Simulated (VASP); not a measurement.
# HfIr3 (Pm-3m) in VASP: single point with LDA

Aim: the single point of HfIr3 with LDA.

Program: VASP 6.6.1. These are calculated values, not measurements. Logs are shortened: lines on timing, memory, paths and dates and some standing lists are left out, and cuts for length are marked.

**1. The cell of the first run**

The structure is cubic, space group Pm-3m (No. 221). Conventional cell: a = 3.926 Å, b = 3.926 Å, c = 3.926 Å, α = 90.00°, β = 90.00°, γ = 90.00°. Within 3.7 Å of Ir (site symmetry 4/mmm) lie 8 Ir at 2.78 Å and 4 Hf at 2.78 Å. Within 3.7 Å of Hf (site symmetry m-3m) lie 12 Ir at 2.78 Å.

**2. Single point, LDA**

POSCAR reads:

```
HfIr3
1.0
    3.9260000000      0.0000000000      0.0000000000
    0.0000000000      3.9260000000      0.0000000000
    0.0000000000      0.0000000000      3.9260000000
Ir Hf
3 1
Direct
    0.5000000000      0.5000000000      0.0000000000
    0.5000000000      0.0000000000      0.5000000000
    0.0000000000      0.5000000000      0.5000000000
    0.0000000000      0.0000000000      0.0000000000
```

INCAR.step1 reads:

```
  PREC = Accurate
  ENCUT = 520
  EDIFF = 1E-6
  ISMEAR = -1
  SIGMA = 0.05
  LREAL = False
  LASPH = True
  NELM = 100
  ALGO = Normal
  ISIF = 2
  LWAVE = False
  LCHARG = True
  LMAXMIX = 4
  NBANDS = 26
```

KPOINTS.step1 reads:

```
Automatic mesh
0
Gamma
  10 10 10
```

INCAR.step2 reads:

```
  PREC = Accurate
  ENCUT = 520
  EDIFF = 1E-6
  ISMEAR = -5
  SIGMA = 0.05
  LREAL = False
  LASPH = True
  NELM = 100
  ALGO = Normal
  ISIF = 2
  LWAVE = False
  LCHARG = False
  LMAXMIX = 4
  LORBIT = 11
  NBANDS = 26
  NEDOS = 1001
  ICHARG = 11
```

KPOINTS.step2 reads:

```
Automatic mesh
0
Gamma
  15 15 15
```

Potentials or basis: VASP PAW LDA potentials, release 64 (Ir, Hf_pv).

Started as:

```sh
$ cat potpaw_LDA.64/Ir/POTCAR potpaw_LDA.64/Hf_pv/POTCAR > POTCAR
$ cp INCAR.step1 INCAR
$ cp KPOINTS.step1 KPOINTS
$ mpirun -np 1 vasp_std > vasp.out
$ cp INCAR.step2 INCAR
$ cp KPOINTS.step2 KPOINTS
$ mpirun -np 1 vasp_std > vasp.out
```

OUTCAR:

```text
PREC = Accurate
   ENCUT = 520
   EDIFF = 1E-6
   ISMEAR = -5
   LREAL = False
   LASPH = True
   NELM = 100
   ISIF = 2
   LORBIT = 11
   ICHARG = 11

 ion  position               nearest neighbor table
   1  0.500  0.500  0.000-   2 2.78   3 2.78   4 2.78   2 2.78   3 2.78   2 2.78   4 2.78   2 2.78
                             3 2.78   4 2.78   3 2.78   4 2.78
   2  0.500  0.000  0.500-   1 2.78   3 2.78   4 2.78   1 2.78   4 2.78   1 2.78   3 2.78   1 2.78
                             3 2.78   4 2.78   4 2.78   3 2.78
   3  0.000  0.500  0.500-   1 2.78   2 2.78   4 2.78   1 2.78   4 2.78   2 2.78   4 2.78   4 2.78
                             1 2.78   2 2.78   1 2.78   2 2.78
   4  0.000  0.000  0.000-   1 2.78   2 2.78   3 2.78   2 2.78   3 2.78   1 2.78   3 2.78   3 2.78
                             1 2.78   2 2.78   2 2.78   1 2.78

  LATTYP: Found a simple cubic cell.
 ALAT       =     3.9260000000

  Lattice vectors:

 A1 = (   3.9260000000,   0.0000000000,   0.0000000000)
 A2 = (   0.0000000000,   3.9260000000,   0.0000000000)
 A3 = (   0.0000000000,   0.0000000000,   3.9260000000)

Analysis of symmetry for initial positions (statically):
=====================================================================
 Subroutine PRICEL returns:
 Original cell was already a primitive cell.

 Routine SETGRP: Setting up the symmetry group for a
 simple cubic supercell.

 Subroutine GETGRP returns: Found 48 space group operations
 (whereof 48 operations were pure point group operations)
 out of a pool of 48 trial point group operations.

The static configuration has the point symmetry O_h .

Analysis of symmetry for dynamics (positions and initial velocities):
=====================================================================
 Subroutine PRICEL returns:
 Original cell was already a primitive cell.

 Routine SETGRP: Setting up the symmetry group for a
 simple cubic supercell.

 Subroutine GETGRP returns: Found 48 space group operations
 (whereof 48 operations were pure point group operations)
 out of a pool of 48 trial point group operations.

The dynamic configuration has the point symmetry O_h .

 Subroutine INISYM returns: Found 48 space group operations
 (whereof 48 operations are pure point group operations),
 and found     1 'primitive' translations

----------------------------------------------------------------------------------------

                                     Primitive cell

  volume of cell :      60.5133

  direct lattice vectors                    reciprocal lattice vectors
     3.926000000  0.000000000  0.000000000     0.254712175  0.000000000  0.000000000
     0.000000000  3.926000000  0.000000000     0.000000000  0.254712175  0.000000000
     0.000000000  0.000000000  3.926000000     0.000000000  0.000000000  0.254712175

  length of vectors
     3.926000000  3.926000000  3.926000000     0.254712175  0.254712175  0.254712175

  position of ions in fractional coordinates (direct lattice)
     0.500000000  0.500000000  0.000000000
     0.500000000  0.000000000  0.500000000
     0.000000000  0.500000000  0.500000000
     0.000000000  0.000000000  0.000000000

  ion indices of the primitive-cell ions
   primitive index   ion index
                 1           1
                 2           2
                 3           3
                 4           4

----------------------------------------------------------------------------------------

 KPOINTS: Automatic mesh

Automatic generation of k-mesh.
 Grid dimensions read from file:
 generate k-points for:   15   15   15

 Generating k-lattice:

  Cartesian coordinates                     Fractional coordinates (reciprocal lattice)
     0.016980812  0.000000000  0.000000000     0.066666667  0.000000000  0.000000000
     0.000000000  0.016980812  0.000000000     0.000000000  0.066666667  0.000000000
     0.000000000  0.000000000  0.016980812     0.000000000  0.000000000  0.066666667

  Length of vectors
     0.016980812  0.016980812  0.016980812

  Shift w.r.t. Gamma in fractional coordinates (k-lattice)
     0.000000000  0.000000000  0.000000000

 TETIRR: Found   1667 inequivalent tetrahedra from    20250

 Subroutine IBZKPT returns following result:
 ===========================================

 Found    120 irreducible k-points:

 Following reciprocal coordinates:
            Coordinates               Weight
  0.000000  0.000000  0.000000      1.000000
  0.066667  0.000000  0.000000      6.000000
  0.133333  0.000000  0.000000      6.000000
  0.200000  0.000000  0.000000      6.000000
  0.266667  0.000000  0.000000      6.000000
  0.333333  0.000000  0.000000      6.000000
[... 16 lines left out ...]
  0.266667  0.200000  0.000000     24.000000
  0.333333  0.200000  0.000000     24.000000
 [... further k-points ...]
   k-points           NKPTS =    120   k-points in BZ     NKDIM =    120   number of bands    NBANDS=     26
   number of dos      NEDOS =   1001   number of ions     NIONS =      4
   total plane-waves  NPLWV =  27000
   dimension x,y,z NGX =    30 NGY =   30 NGZ =   30
   dimension x,y,z NGXF=    60 NGYF=   60 NGZF=   60
   ions per type =               3   1
   NGX,Y,Z   is equivalent  to a cutoff of  12.70, 12.70, 12.70 a.u.
   NGXF,Y,Z  is equivalent  to a cutoff of  25.41, 25.41, 25.41 a.u.
 SYSTEM =  unknown system
   PREC   = accura    normal or accurate (medium, high low for compatibility)
   ISTART =      0    job   : 0-new  1-cont  2-samecut
   ICHARG =     11    charge: 1-file 2-atom 10-const
   ISPIN  =      1    spin polarized calculation?
   LNONCOLLINEAR =      F non collinear calculations
   LSORBIT =      F    spin-orbit coupling
   LASPH  =      T    aspherical Exc in radial PAW
   ENCUT  =  520.0 eV  38.22 Ry    6.18 a.u.   7.30  7.30  7.30*2*pi/ulx,y,z
   NELM   =    100;   NELMIN=  2; NELMDL=  0     # of ELM steps
   EDIFF  = 0.1E-05   stopping-criterion for ELM
   LREAL  =      F    real-space projection
   EDIFFG = 0.1E-04   stopping-criterion for IOM
   NSW    =      0    number of steps for IOM
   IBRION =     -1    ionic relax: 0-MD 1-quasi-New 2-CG
   NFREE  =      0    steps in history (QN), initial steepest desc. (CG)
   ISIF   =      2    stress and relaxation
   ISYM   =      2    0-nonsym 1-usesym 2-fastsym
   POTIM  = 0.5000    time-step for ionic-motion
   TEBEG  =    0.0;   TEEND  =   0.0 temperature during run
   PSTRESS=    0.0 pullay stress
   NELECT =      37.0000    total number of electrons
   NUPDOWN=      -1.0000    fix difference up-down
   EMIN   =  10.00;   EMAX   =-10.00  energy-range for DOS
   EFERMI =   0.00;   METHOD = LEGACY
   ISMEAR =    -5;   SIGMA  =   0.05  broadening in eV -4-tet -1-fermi 0-gaus
   EFERMI_NEDOS =   21; number of points for ismear=-14 and -15
   IALGO  =     38    algorithm
   IMIX   =      4    mixing-type and parameters
     AMIX     =   0.40;   BMIX     =  1.00
     AMIX_MAG =   1.60;   BMIX_MAG =  1.00
  volume/ion in A,a.u.               =      15.13       102.09
  Fermi-wavevector in a.u.,A,eV,Ry     =   1.389500  2.625774 26.268895  1.930709
  Thomas-Fermi vector in A             =   2.513524
   LORBIT       =     11    0 simple, 1 ext, 2 COOP (PROOUT), +10 PAW based schemes
   GGA     = CA    functional components
   LHFCALC =     F    Hartree Fock is set to
   AEXX    =    0.0000 exact exchange contribution
   IVDW    =     0    specifies the selected vdW correction
   LEPSILON=     F    determine dielectric tensor
   LRPA    =     F    only Hartree local field effects (RPA)
 non-spin polarized calculation
 Fermi weights with tetrahedron method with Bloechl corrections
  energy-cutoff  :      520.00
  volume of cell :       60.51
 maximum number of plane-waves:      1647
 NGX is ok and might be reduce to    30

 number of electron      36.9999994 magnetization

 Free energy of the ion-electron system (eV)
  ---------------------------------------------------
  ext. energy  EPLUGINS =         0.00000000
  ---------------------------------------------------
  free energy    TOTEN  =       -44.98140431 eV

  energy without entropy =      -44.98140431  energy(sigma->0) =      -44.98140431

 E-fermi :   8.3676     XC(G=0): -13.6527

 val. band max:        8.4413856620   @ k =   0.4667   0.4667   0.4000
 cond. band min:       8.3627000877   @ k =   0.2667   0.0000   0.0000
 fundamental gap:     -0.0786855743
 Fermi energy:         8.3675671671

 k-point     1 :       0.0000    0.0000    0.0000
  band No.  band energies     occupation
      1     -21.3572      2.00000
      2     -21.3572      2.00000
      3     -21.3572      2.00000
      4      -1.1359      2.00000
      5       1.9915      2.00000
      6       2.0080      2.00000
[... 18 lines left out ...]
     25      15.1260      0.00000
     26      15.1260      0.00000

 k-point     2 :       0.0667    0.0000    0.0000
  band No.  band energies     occupation
      1     -21.3613      2.00000
      2     -21.3579      2.00000
      3     -21.3579      2.00000
      4      -1.0688      2.00000
      5       2.0279      2.00000
      6       2.0505      2.00000
[... 18 lines left out ...]
     25      15.1161      0.00000
     26      15.1197      0.00000

 k-point     3 :       0.1333    0.0000    0.0000
  band No.  band energies     occupation
      1     -21.3730      2.00000
      2     -21.3599      2.00000
      3     -21.3599      2.00000
      4      -0.8699      2.00000
      5       2.1147      2.00000
      6       2.1912      2.00000
[... 572 lines left out ...]
 k-point    23 :       0.2667    0.2000    0.0000
  band No.  band energies     occupation
      1     -21.4117      2.00000
      2     -21.3860      2.00000
      3     -21.3717      2.00000
      4       0.3874      2.00000
      5       2.8280      2.00000
      6       2.8850      2.00000
[... 18 lines left out ...]
     25      13.3850      0.00000
     26      15.5311      0.00000

 k-point    24 :       0.3333    0.2000    0.0000
  band No.  band energies     occupation
      1     -21.4247      2.00000
      2     -21.3888      2.00000
      3     -21.3749      2.00000
      4       0.8666      2.00000
      5       2.9094      2.00000
      6       3.1504      2.00000
[... 18 lines left out ...]
     25      13.3296      0.00000
     26      15.7573      0.00000

 [... further k-points ...]

------------------------ aborting loop because EDIFF is reached ----------------------------------------

  FORCE on cell =-STRESS in cart. coord.  units (eV):
  Direction    XX          YY          ZZ          XY          YZ          ZX
  --------------------------------------------------------------------------------------
  -------------------------------------------------------------------------------------
  Total       -2.1890892     -2.1890892     -2.1890892      0.0000000      0.0000000      0.0000000
  in kB      -57.9593043    -57.9593043    -57.9593043      0.0000000      0.0000000      0.0000000
  external PRESSURE =     -57.9593043 kB  Pullay stress =       0.0000000 kB

 VOLUME and BASIS-vectors are now :
 -----------------------------------------------------------------------------
  energy-cutoff  :      520.00
  volume of cell :       60.51
      direct lattice vectors                 reciprocal lattice vectors
     3.926000000  0.000000000  0.000000000     0.254712175  0.000000000  0.000000000
     0.000000000  3.926000000  0.000000000     0.000000000  0.254712175  0.000000000
     0.000000000  0.000000000  3.926000000     0.000000000  0.000000000  0.254712175

 POSITION                                       TOTAL-FORCE (eV/Angst)
 -----------------------------------------------------------------------------------
      1.96300      1.96300      0.00000         0.000000      0.000000      0.000000
      1.96300      0.00000      1.96300         0.000000      0.000000      0.000000
      0.00000      1.96300      1.96300         0.000000      0.000000      0.000000
      0.00000      0.00000      0.00000         0.000000      0.000000      0.000000
 -----------------------------------------------------------------------------------
    total drift:                                0.000000      0.000000     -0.000000

  FREE ENERGIE OF THE ION-ELECTRON SYSTEM (eV)
  ---------------------------------------------------
  free  energy   TOTEN  =       -44.9814043097 eV

  energy  without entropy=      -44.9814043097  energy(sigma->0) =      -44.98140431

 total charge

# of ion       s       p       d       tot
------------------------------------------
    1        0.705   0.671   7.063   8.439
    2        0.705   0.671   7.063   8.439
    3        0.705   0.671   7.063   8.439
    4        0.387   6.601   1.727   8.715
--------------------------------------------------
tot          2.503   8.613  22.915  34.030
```

It took 6.9 min on 1 thread of AMD EPYC, shared host; peak memory 0.25 GiB.

Results:

```
Valence electrons inside the program's atomic spheres : Ir 8.44; Hf 8.71
```

Caveat: spin-orbit coupling is left out, which moves the levels of the heavy elements.
